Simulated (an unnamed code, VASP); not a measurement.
## Cross-check of TiAl between VASP and the unnamed code

Aim: how closely do two programs agree when they are given the same cell, functional and k mesh? The cell is taken from a series of VASP runs on this material, whose earlier steps may have relaxed, scaled or displaced it; both programs get it as it stands.

Program: the unnamed code. Level of theory: plane waves, with VASP 6.6.1 beside it; relaxation of cell and atoms at r2SCAN. Results are calculated unless marked as measured.

### Step 1. The structure

Symmetry: Pm-3m, No. 221, cubic system. The conventional cell has a = 3.172 Å, b = 3.172 Å, c = 3.172 Å, α = 90.00°, β = 90.00°, γ = 90.00°. Nearest to Ti lie 8 Al at 2.75 Å. Nearest to Al lie 8 Ti at 2.75 Å. Farther neighbours are not listed.

### Step 2. The unnamed code: relaxation of cell and atoms, r2SCAN

The unnamed code runs on its default PAW (the set named soft_2) files.

The relaxed volume is the usual yardstick between codes: its relative difference is about their pressure difference at one cell divided by the bulk modulus.

input.yaml

```yaml
crystal:
  lattice:
    - [3.1715536836, 0.0, 0.0]
    - [0.0, 3.1715536836, 0.0]
    - [0.0, 0.0, 3.1715536836]
  atoms:
    - { symbol: Ti, position: [0.0, 0.0, 0.0] }
    - { symbol: Al, position: [0.5, 0.5, 0.5] }
hamiltonian:
  xc: r2scan
  pseudopotentials: { kind: paw }
kpoints:
  mp_grid: { grid: [14, 14, 14] }
scf:
  occupations: { method: methfessel_paxton, width: 0.15 }
relax:
  f_tol: 0.01
  max_steps: 60
  cell: { stress_tol: 0.05 }
output:
  forces: true
  stress: true
```

Started as:

```console
dft run input.yaml --threads 4 --pin off --max-ram 9216MiB --backend cpu --events-out ev --progress --plain --runs-dir out
```

Numbers of over 12 decimals in the logs are rounded to 6 here.

What it wrote:

```text
Engine: dft, aarch64-unknown-linux-gnu
Pseudopotentials: kind: paw
Pseudopotential: Ti, paw, valence charge 12, recommended cutoff 500 eV (meta_gga), Ti.paw
Pseudopotential: Al, paw, valence charge 3, recommended cutoff 500 eV (meta_gga), Al.paw
Functional definition: r2SCAN
  parameter k0 = 0.174
  parameter k1 = 0.065
  parameter a1 = 4.9479
  exchange = r2scan_x(k0 = k0, k1 = k1, a1 = a1)
  correlation = r2scan_c
Crystal: 2 atoms, lattice volume = 31.902 Å³
Basis set: ecut = 500 eV, 799 PW (Γ), exchange–correlation on 96×96×96 points (64 copies of the dense FFT grid, shifted against one another)
Bands: 12, of which v1, the nominal top of the filled ones, is band 8 counted from 1 (7 counted from 0)
Symmetry: 48 space group operations
Space group: Pm-3m (ITA 221), of the structure as read, at distance tolerance 3.2e-5 Å
k-points: 120 of 2744
Non-local potential: Ti, projectors of the file, l = 0: 3, l = 1: 2, l = 2: 3, l = 3: 1
Non-local potential: Al, projectors of the file, l = 0: 2, l = 1: 2, l = 2: 1
PAW form: soft (Blöchl's): semilocal exchange-correlation on the pseudo side does not see the compensation charge
PAW frozen core: Ti, regenerated for the run's functional (the file was generated under x = pbe(κ = 0.804, μ = 0.219515), c = pbe(β = 0.066725))
PAW frozen core: Al, regenerated for the run's functional (the file was generated under x = pbe(κ = 0.804, μ = 0.219515), c = pbe(β = 0.066725))
PAW one-centre angular grid: Ti, 590 points (default); XC on 160 Gauss nodes
PAW one-centre angular grid: Al, 302 points (default); XC on 160 Gauss nodes
Initial density: superposition of atomic densities (neutral atoms: chi_scale 0, normalization atom), corrected by the library's trained network
Initial wavefunctions: pseudopotential atomic-orbital guess
Functional: x = r2scan, c = r2scan; τ floored in thin density (d = 2e-4 eV/Å³)
SCF iter   1: F=—  HF=-3045.370476 eV  |F-HF|=—  |Δ(HF+E_count)|=         —  Δρ=9.12e-3  dr2=1.47e-2  dr2_τ=1.80e-2  ethr=1.77e-3  ⟨swp⟩=5.0  Hψ=7560  notcnv=0
preconditioner: auto → none  [metal: Δε(μ)=0.020 eV  Ē_g=5.797 eV  σ=0.150 eV  W_gap=0.11  n_scr=6 (ndim 8)  ℏωp=17.4 eV  f_vac=0.000  D(μ)=2.16/eV (n_scr^D=26)  sad-step TF]
SCF iter   2: F=—  HF=-3045.406496 eV  |F-HF|=—  |Δ(HF+E_count)|=   3.60e-2  S|Δr|=    0.00e0  Δρ=5.30e-3  dr2=5.69e-3  dr2_τ=2.93e-4  ethr=9.81e-5  ⟨swp⟩=2.0  Hψ=3697  notcnv=0  defer=20
SCF iter   3: F=—  HF=-3045.406913 eV  |F-HF|=—  |Δ(HF+E_count)|=   4.18e-4  S|Δr|=    0.00e0  Δρ=2.64e-3  dr2=2.08e-3  dr2_τ=7.59e-5  ethr=3.79e-5  ⟨swp⟩=2.0  Hψ=1815  notcnv=0  defer=20
SCF iter   4: F=—  HF=-3045.406725 eV  |F-HF|=—  |Δ(HF+E_count)|=   1.89e-4  S|Δr|=    0.00e0  Δρ=5.59e-4  dr2=8.08e-5  dr2_τ=1.15e-5  ethr=1.39e-5  ⟨swp⟩=2.9  Hψ=2350  notcnv=0  defer=20
SCF iter   5: F=—  HF=-3045.406725 eV  |F-HF|=—  |Δ(HF+E_count)|=   6.21e-7  S|Δr|=    0.00e0  Δρ=1.70e-4  dr2=4.25e-6  dr2_τ=1.91e-7  ethr=5.39e-7  ⟨swp⟩=2.6  Hψ=2098  notcnv=0  defer=20
SCF iter   6: F=-3045.406728 eV  HF=-3045.406728 eV  |F-HF|=2.16e-9  |Δ(HF+E_count)|=   2.29e-6  S|Δr|=    0.00e0  Δρ=9.21e-6  dr2=1.69e-8  dr2_τ=1.10e-9  ethr=6.67e-10  ⟨swp⟩=2.7  Hψ=5389  notcnv=0
SCF 1 converged in 6 iterations: F = -3045.406728 eV  dr2 = 1.69e-8
  greatest PAW one-centre occupation: 1.001 electrons in one spin orbital (limit 2), on the Ti atom at site 0 (counted from 0), in its partial waves of l = 1
relax step   1: F+E_penalty+E_count = -3045.40672769 eV  Δ(F+E_penalty+E_count) = +0.000e0 eV  max|allowed force component| = 4.848e-31 eV/Å  Δτ_max = 0.0000 Å  P = -0.064 GPa  Ω = 31.902 Å³  (6 SCF iters, dr2 threshold 1.00e-7 eV, accepted)
[...]
relax step   2: F+E_penalty+E_count = -3045.40673813 eV  Δ(F+E_penalty+E_count) = -1.043e-5 eV  max|allowed force component| = 5.588e-31 eV/Å  Δτ_max = 0.0000 Å  P = +0.035 GPa  Ω = 31.876 Å³  energy of the carried Pulay correction = +7.989e-6 eV  (4 SCF iters, dr2 threshold 1.04e-8 eV, accepted)
[...]
relax step   3: F+E_penalty+E_count = -3045.40673406 eV  Δ(F+E_penalty+E_count) = +4.067e-6 eV  max|allowed force component| = 5.259e-31 eV/Å  Δτ_max = 0.0000 Å  P = +0.035 GPa  Ω = 31.876 Å³  stress off target by 3.47e-2 GPa  SCF on the basis re-selected at this cell (its energy is not comparable with the rows above)  (4 SCF iters)
basis re-selected at this cell: Δ(F+E_penalty+E_count) = +4.067e-6 eV, ΔP = -0.000 GPa vs the last step (what re-selecting the basis moved, of the pressure what is left beyond the Pulay correction that the steps carried, after the strain that the cell walked since its last selection, with what the two solves' SCF thresholds leave and, on support functions, any second-order correction that the steps lacked; it is no m [...]
SCF converged after 4 iterations
Stability not checked: this state was not tested for a lower state beside it, because cold or Methfessel-Paxton smearing, or corrected tetrahedra, fill the levels in a way that the test cannot read (fill_not_monotonic; see scf.lower_state_search)
Free energy (F): -3045.406734 eV
Harris-Foulkes:  -3045.406734 eV  (|F-HF|=1.82e-12)
Internal energy: -3045.405480 eV  (E = F + TS)
E sigma→0 (E₀):  -3045.406420 eV
Entropy (-TS):   -0.001254 eV (-0.627 meV/atom)
Fermi energy:    11.626675 eV
--- Per-component energies (eV) ---
  E_band       = -174.742416
  E_kinetic    = 297.184190
  E_local      = -1014.074122  (includes V_loc(G=0)·N_el)
  E_nonlocal   = 18.020194
  E_hartree    = 431.540690
  E_xc         = -130.332010
  E_vxc        = -164.792908  (∫ρ·V_xc dr)
  E_paw        = -1530.572576  (= ΣΔE_a)
  E_vpaw       = -184.478950  (= ΣTr[D̂ρ^β])
  E_aug_tail   = 0.000091  (compensation charges beyond the density's cutoff)
  E_vtau       = 10.317724  (kinetic-family band-sum trace: ∫τ·v_τ [+ j·A + Jᵃ·Aᵃ] dr)
  E_ewald      = -1116.858372
  E_core_change = -0.313565  (= ΣΔE_core)
  E_smearing   = -0.001254  (= −TS)
  E_closure    = -0.000000  (closes the sum)
  Σ components = -3045.406734   (vs F -3045.406734, Δ=0.00e0)
--- Forces (eV/Å), atoms counted from 1 ---
  atom   1  Ti    -0.00000000    -0.00000000     0.00000000
  atom   2  Al    -0.00000000     0.00000000    -0.00000000
  max |Σ_I F_I| component: 1.31e-30 eV/Å
--- Stress (GPa, compression-positive) ---
        0.034652       0.000000      -0.000000
        0.000000       0.034652       0.000000
       -0.000000       0.000000       0.034652
  P = ⅓ Tr σ = 0.0347 GPa (0.347 kbar)
--- Relaxed structure (2 steps of the walk, 2 accepted, 1 SCFs on fresh bases) ---
  F+E_penalty+E_count = -3045.40673406 eV   max|allowed force component| = 5.259e-31 eV/Å   (the final SCF, on the basis selected at the relaxed cell)
  cell:  # Å, volume = 31.8756 Å³
    - [3.170683, 0, 0.0]
    - [0, 3.170683, 0]
    - [0.0, 0, 3.170683]
  atoms:
    - { symbol: Ti, position: [0, 0, 0.0] }
    - { symbol: Al, position: [0.500000, 0.500000, 0.500000] }
```

The job ended after 3.2 s (4 threads of Arm Neoverse V2, shared host; peak memory 0.43 GiB; 11 s of CPU time).

### Step 3. VASP: relaxation of cell and atoms, r2SCAN

The same cell, functional, mesh and smearing now go to VASP, with its own data sets and cutoff.

Lines of VASP's logs that name or quote its potential files are left out.

INCAR

```
SYSTEM = TiAl
PREC = Accurate
ENCUT = 450
EDIFF = 1E-06
NELM = 100
ISMEAR = 1
SIGMA = 0.15
LREAL = .FALSE.
ALGO = Normal
METAGGA = R2SCAN
LASPH = .TRUE.
NBANDS = 13
LORBIT = 11
LWAVE = .FALSE.
LCHARG = .FALSE.
KPAR = 4
IBRION = 2
NSW = 50
ISIF = 3
EDIFFG = -0.006
```

POSCAR

```
TiAl
1.0
    3.1715536836      0.0000000000      0.0000000000
    0.0000000000      3.1715536836      0.0000000000
    0.0000000000      0.0000000000      3.1715536836
Ti Al
1 1
Direct
    0.0000000000      0.0000000000      0.0000000000
    0.5000000000      0.5000000000      0.5000000000
```

KPOINTS

```
Automatic mesh
0
Gamma
14 14 14
0 0 0
```

The projector-augmented-wave data sets are Ti_sv and Al (PBE family, release 64).

Started as:

```console
mpirun -np 4 vasp_std
```

What it wrote:

```text
[banner, memory and clock lines left out]
running    4 mpi-ranks, on    1 nodes
 distrk:  each k-point on    1 cores,    4 groups
 distr:  one band on    1 cores,    1 groups

 POSCAR found type information on POSCAR TiAl
 POSCAR found :  2 types and       2 ions
|                                                                             |
|               ----> ADVICE to this user running VASP <----                  |
|                                                                             |
|     You enforced a specific xc type in the INCAR file but a different       |
|     [... a line on the potential file left out ...]
|     I HOPE YOU KNOW WHAT YOU ARE DOING!                                     |
|                                                                             |

 LDA part: xc-table for (None), standard interpolation
 POSCAR, INCAR and KPOINTS ok, starting setup
 FFT: planning ... GRIDC
 FFT: planning ... GRID_SOFT
 FFT: planning ... GRID
 WAVECAR not read
 entering main loop
       N       E                     dE             d eps       ncg     rms          rms(c)
DAV:   1     0.864524839482E+02    0.86452E+02   -0.68894E+03  3130   0.109E+03
DAV:   2    -0.192246463508E+02   -0.10568E+03   -0.10227E+03  3210   0.309E+02
DAV:   3    -0.247515037329E+02   -0.55269E+01   -0.53310E+01  4699   0.700E+01
DAV:   4    -0.249523982211E+02   -0.20089E+00   -0.19946E+00  3740   0.113E+01
DAV:   5    -0.249592194677E+02   -0.68212E-02   -0.68175E-02  4548   0.200E+00    0.114E+01
DAV:   6    -0.203056820377E+02    0.46535E+01   -0.83070E+00  3729   0.438E+01    0.319E+00
DAV:   7    -0.202967927014E+02    0.88893E-02   -0.39633E-01  3537   0.744E+00    0.176E+00
DAV:   8    -0.203081652611E+02   -0.11373E-01   -0.30355E-02  4303   0.190E+00    0.285E-01
DAV:   9    -0.203089154759E+02   -0.75021E-03   -0.48370E-03  3964   0.677E-01    0.164E-01
DAV:  10    -0.203090044062E+02   -0.88930E-04   -0.48878E-04  3750   0.253E-01    0.199E-02
DAV:  11    -0.203089940619E+02    0.10344E-04   -0.82066E-05  3587   0.119E-01    0.169E-02
DAV:  12    -0.203089950196E+02   -0.95769E-06   -0.54759E-06  3653   0.318E-02
   1 F= -.20308995E+02 E0= -.20308574E+02  d E =-.203090E+02
 curvature:   0.00 expect dE= 0.000E+00 dE for cont linesearch  0.000E+00
 trial: gam= 0.00000 g(F)=  0.000E+00 g(S)=  0.835E-07 ort = 0.000E+00 (trialstep = 0.100E+01)
 search vector abs. value=  0.836E-07
 reached required accuracy - stopping structural energy minimisation
```

Hardware: 4 MPI ranks of AMD EPYC 7R43 (Zen 3), shared host.

Parts of OUTCAR (step 3):

```text
ion  position               nearest neighbor table
   1  0.000  0.000  0.000-   2 2.75   2 2.75   2 2.75   2 2.75   2 2.75   2 2.75   2 2.75   2 2.75

  LATTYP: Found a simple cubic cell.
 ALAT       =     3.1715536836

 Subroutine GETGRP returns: Found 48 space group operations
 (whereof 48 operations were pure point group operations)

The static configuration has the point symmetry O_h .

 Found    120 irreducible k-points:

   k-points           NKPTS =    120   k-points in BZ     NKDIM =    120   number of bands    NBANDS=     13

   dimension x,y,z NGX =    24 NGY =   24 NGZ =   24
   dimension x,y,z NGXF=    48 NGYF=   48 NGZF=   48

   ENCUT  =  450.0 eV  33.07 Ry    5.75 a.u.   5.49  5.49  5.49*2*pi/ulx,y,z

   NELECT =      15.0000    total number of electrons

 k-points in reciprocal lattice and weights: Automatic mesh
   0.00000000  0.00000000  0.00000000       0.000
   0.07142857  0.00000000  0.00000000       0.002
   0.14285714  0.00000000  0.00000000       0.002
   0.21428571  0.00000000  0.00000000       0.002
   0.28571429  0.00000000  0.00000000       0.002
   0.35714286  0.00000000  0.00000000       0.002
   0.42857143  0.00000000  0.00000000       0.002
   0.50000000  0.00000000  0.00000000       0.001
   0.07142857  0.07142857  0.00000000       0.004
[...]
0.50000000  0.50000000  0.42857143       0.002
   0.50000000  0.50000000  0.50000000       0.000

 average (electrostatic) potential at core
       1 -76.5565       2 -74.1572

 E-fermi :   8.9300

 k-point     1 :       0.0000    0.0000    0.0000
  band No.  band energies     occupation
    ...
      3     -25.5029      2.00000
      4     -25.5029      2.00000
      5      -0.9843      2.00000
      6       7.2717      2.00000
      7       7.2717      2.00000
      8      10.9793     -0.00000
      9      10.9793     -0.00000
     10      10.9793     -0.00000
     11      13.5661      0.00000
     12      13.5661      0.00000
    ...

 k-point     2 :       0.0714    0.0000    0.0000
  band No.  band energies     occupation
    ...
      3     -25.5021      2.00000
      4     -25.5021      2.00000
      5      -0.8979      2.00000
      6       7.2252      2.00000
      7       7.3119      2.00000
      8      10.8205     -0.00000
      9      10.8205     -0.00000
     10      10.9896     -0.00000
     11      13.1980      0.00000
     12      13.7869      0.00000
    ...

 k-point     3 :       0.1429    0.0000    0.0000
  band No.  band energies     occupation
    ...
      3     -25.4998      2.00000
      4     -25.4998      2.00000
      5      -0.6418      2.00000
      6       7.0371      2.00000
      7       7.4275      2.00000
      8      10.4616     -0.00000
      9      10.4616     -0.00000
     10      11.0189     -0.00000
     11      12.4927      0.00000
     12      14.3348      0.00000
    ...

  Total       -0.0010740     -0.0010740     -0.0010740     -0.0000000      0.0000000     -0.0000000
  in kB       -0.0539382     -0.0539382     -0.0539382     -0.0000000      0.0000000     -0.0000000
  external PRESSURE =      -0.0539382 kB  Pullay stress =       0.0000000 kB

  energy-cutoff  :      450.00
  volume of cell :       31.90
      direct lattice vectors                 reciprocal lattice vectors
     3.171553684  0.000000000  0.000000000     0.315302877  0.000000000  0.000000000
     0.000000000  3.171553684  0.000000000     0.000000000  0.315302877  0.000000000
     0.000000000  0.000000000  3.171553684     0.000000000  0.000000000  0.315302877

 POSITION                                       TOTAL-FORCE (eV/Angst)
 -----------------------------------------------------------------------------------
      0.00000      0.00000      0.00000         0.000000      0.000000      0.000000
      1.58578      1.58578      1.58578         0.000000      0.000000      0.000000
 -----------------------------------------------------------------------------------
    total drift:                                0.000000      0.000000      0.000000

  FREE ENERGIE OF THE ION-ELECTRON SYSTEM (eV)
  ---------------------------------------------------
  free  energy   TOTEN  =       -20.3089950196 eV

  energy  without entropy=      -20.3077331358  energy(sigma->0) =      -20.30857439

 reached required accuracy - stopping structural energy minimisation

 total charge
# of ion       s       p       d       tot
------------------------------------------
    1        2.187   6.133   1.933  10.253
    2        0.422   0.419   0.000   0.841
--------------------------------------------------
tot          2.609   6.552   1.933  11.094

[... 3 further parts left out ...]
```

CONTCAR:

```
TiAl
   1.00000000000000
     3.1715536836000000    0.0000000000000000    0.0000000000000000
     0.0000000000000000    3.1715536836000000    0.0000000000000000
     0.0000000000000000    0.0000000000000000    3.1715536836000000
  Ti              Al
     1     1
Direct
     0.0000000000000000    0.0000000000000000    0.0000000000000000
     0.5000000000000000    0.5000000000000000    0.5000000000000000
```

### Step 4. Comparison

Known differences besides the potentials themselves: VASP keeps PBE cores, the unnamed code makes them for the functional; both relaxations stop at a tolerance, which leaves soft axes loose, and VASP keeps its plane-wave basis; the cutoff is 500 eV in the unnamed code and 450 eV in VASP; the unnamed code adds a Pulay correction to the stress that steers its cell, VASP none. Total energies have different zeros and are not compared.

The two programs side by side:

```csv
quantity,unnamed code,VASP,difference
volume (Å³),31.88,31.90,-0.08 %
"edge a after relaxation, in the typed setting (Å)",3.171,3.172,-0.03 %
```

The walks stopped with 0.03 GPa left in the unnamed code and -0.01 GPa in VASP; each walk ends within a tolerance, so the volume difference is uncertain by about these residues over the bulk modulus, most in soft cells.

### Step 5. What came out

* difference in volume (relaxation of cell and atoms, r2SCAN): -0.082 %

**Reading.** The difference in volume is -0.082 % (relaxation of cell and atoms, r2SCAN), within the 1.2 % picked in this series as the mark of a large difference, as far as the stopping tolerances let one tell. Such differences can come from data sets, numerical settings and the points named under the comparisons, not from the functional's error against experiment.

[Lines on the potential files, build, host, timing and source positions are cut from VASP's logs without a mark.]

[Logs are printed without paths, hosts, clocks, repeated set-up lines and the standing remarks that a program may print on its own settings, such as how far it seeks lower states.]

[Hosts, paths, dates, database ids (printed as entryN), source tags and the programs' standing remarks are cut or masked in the printed files.]
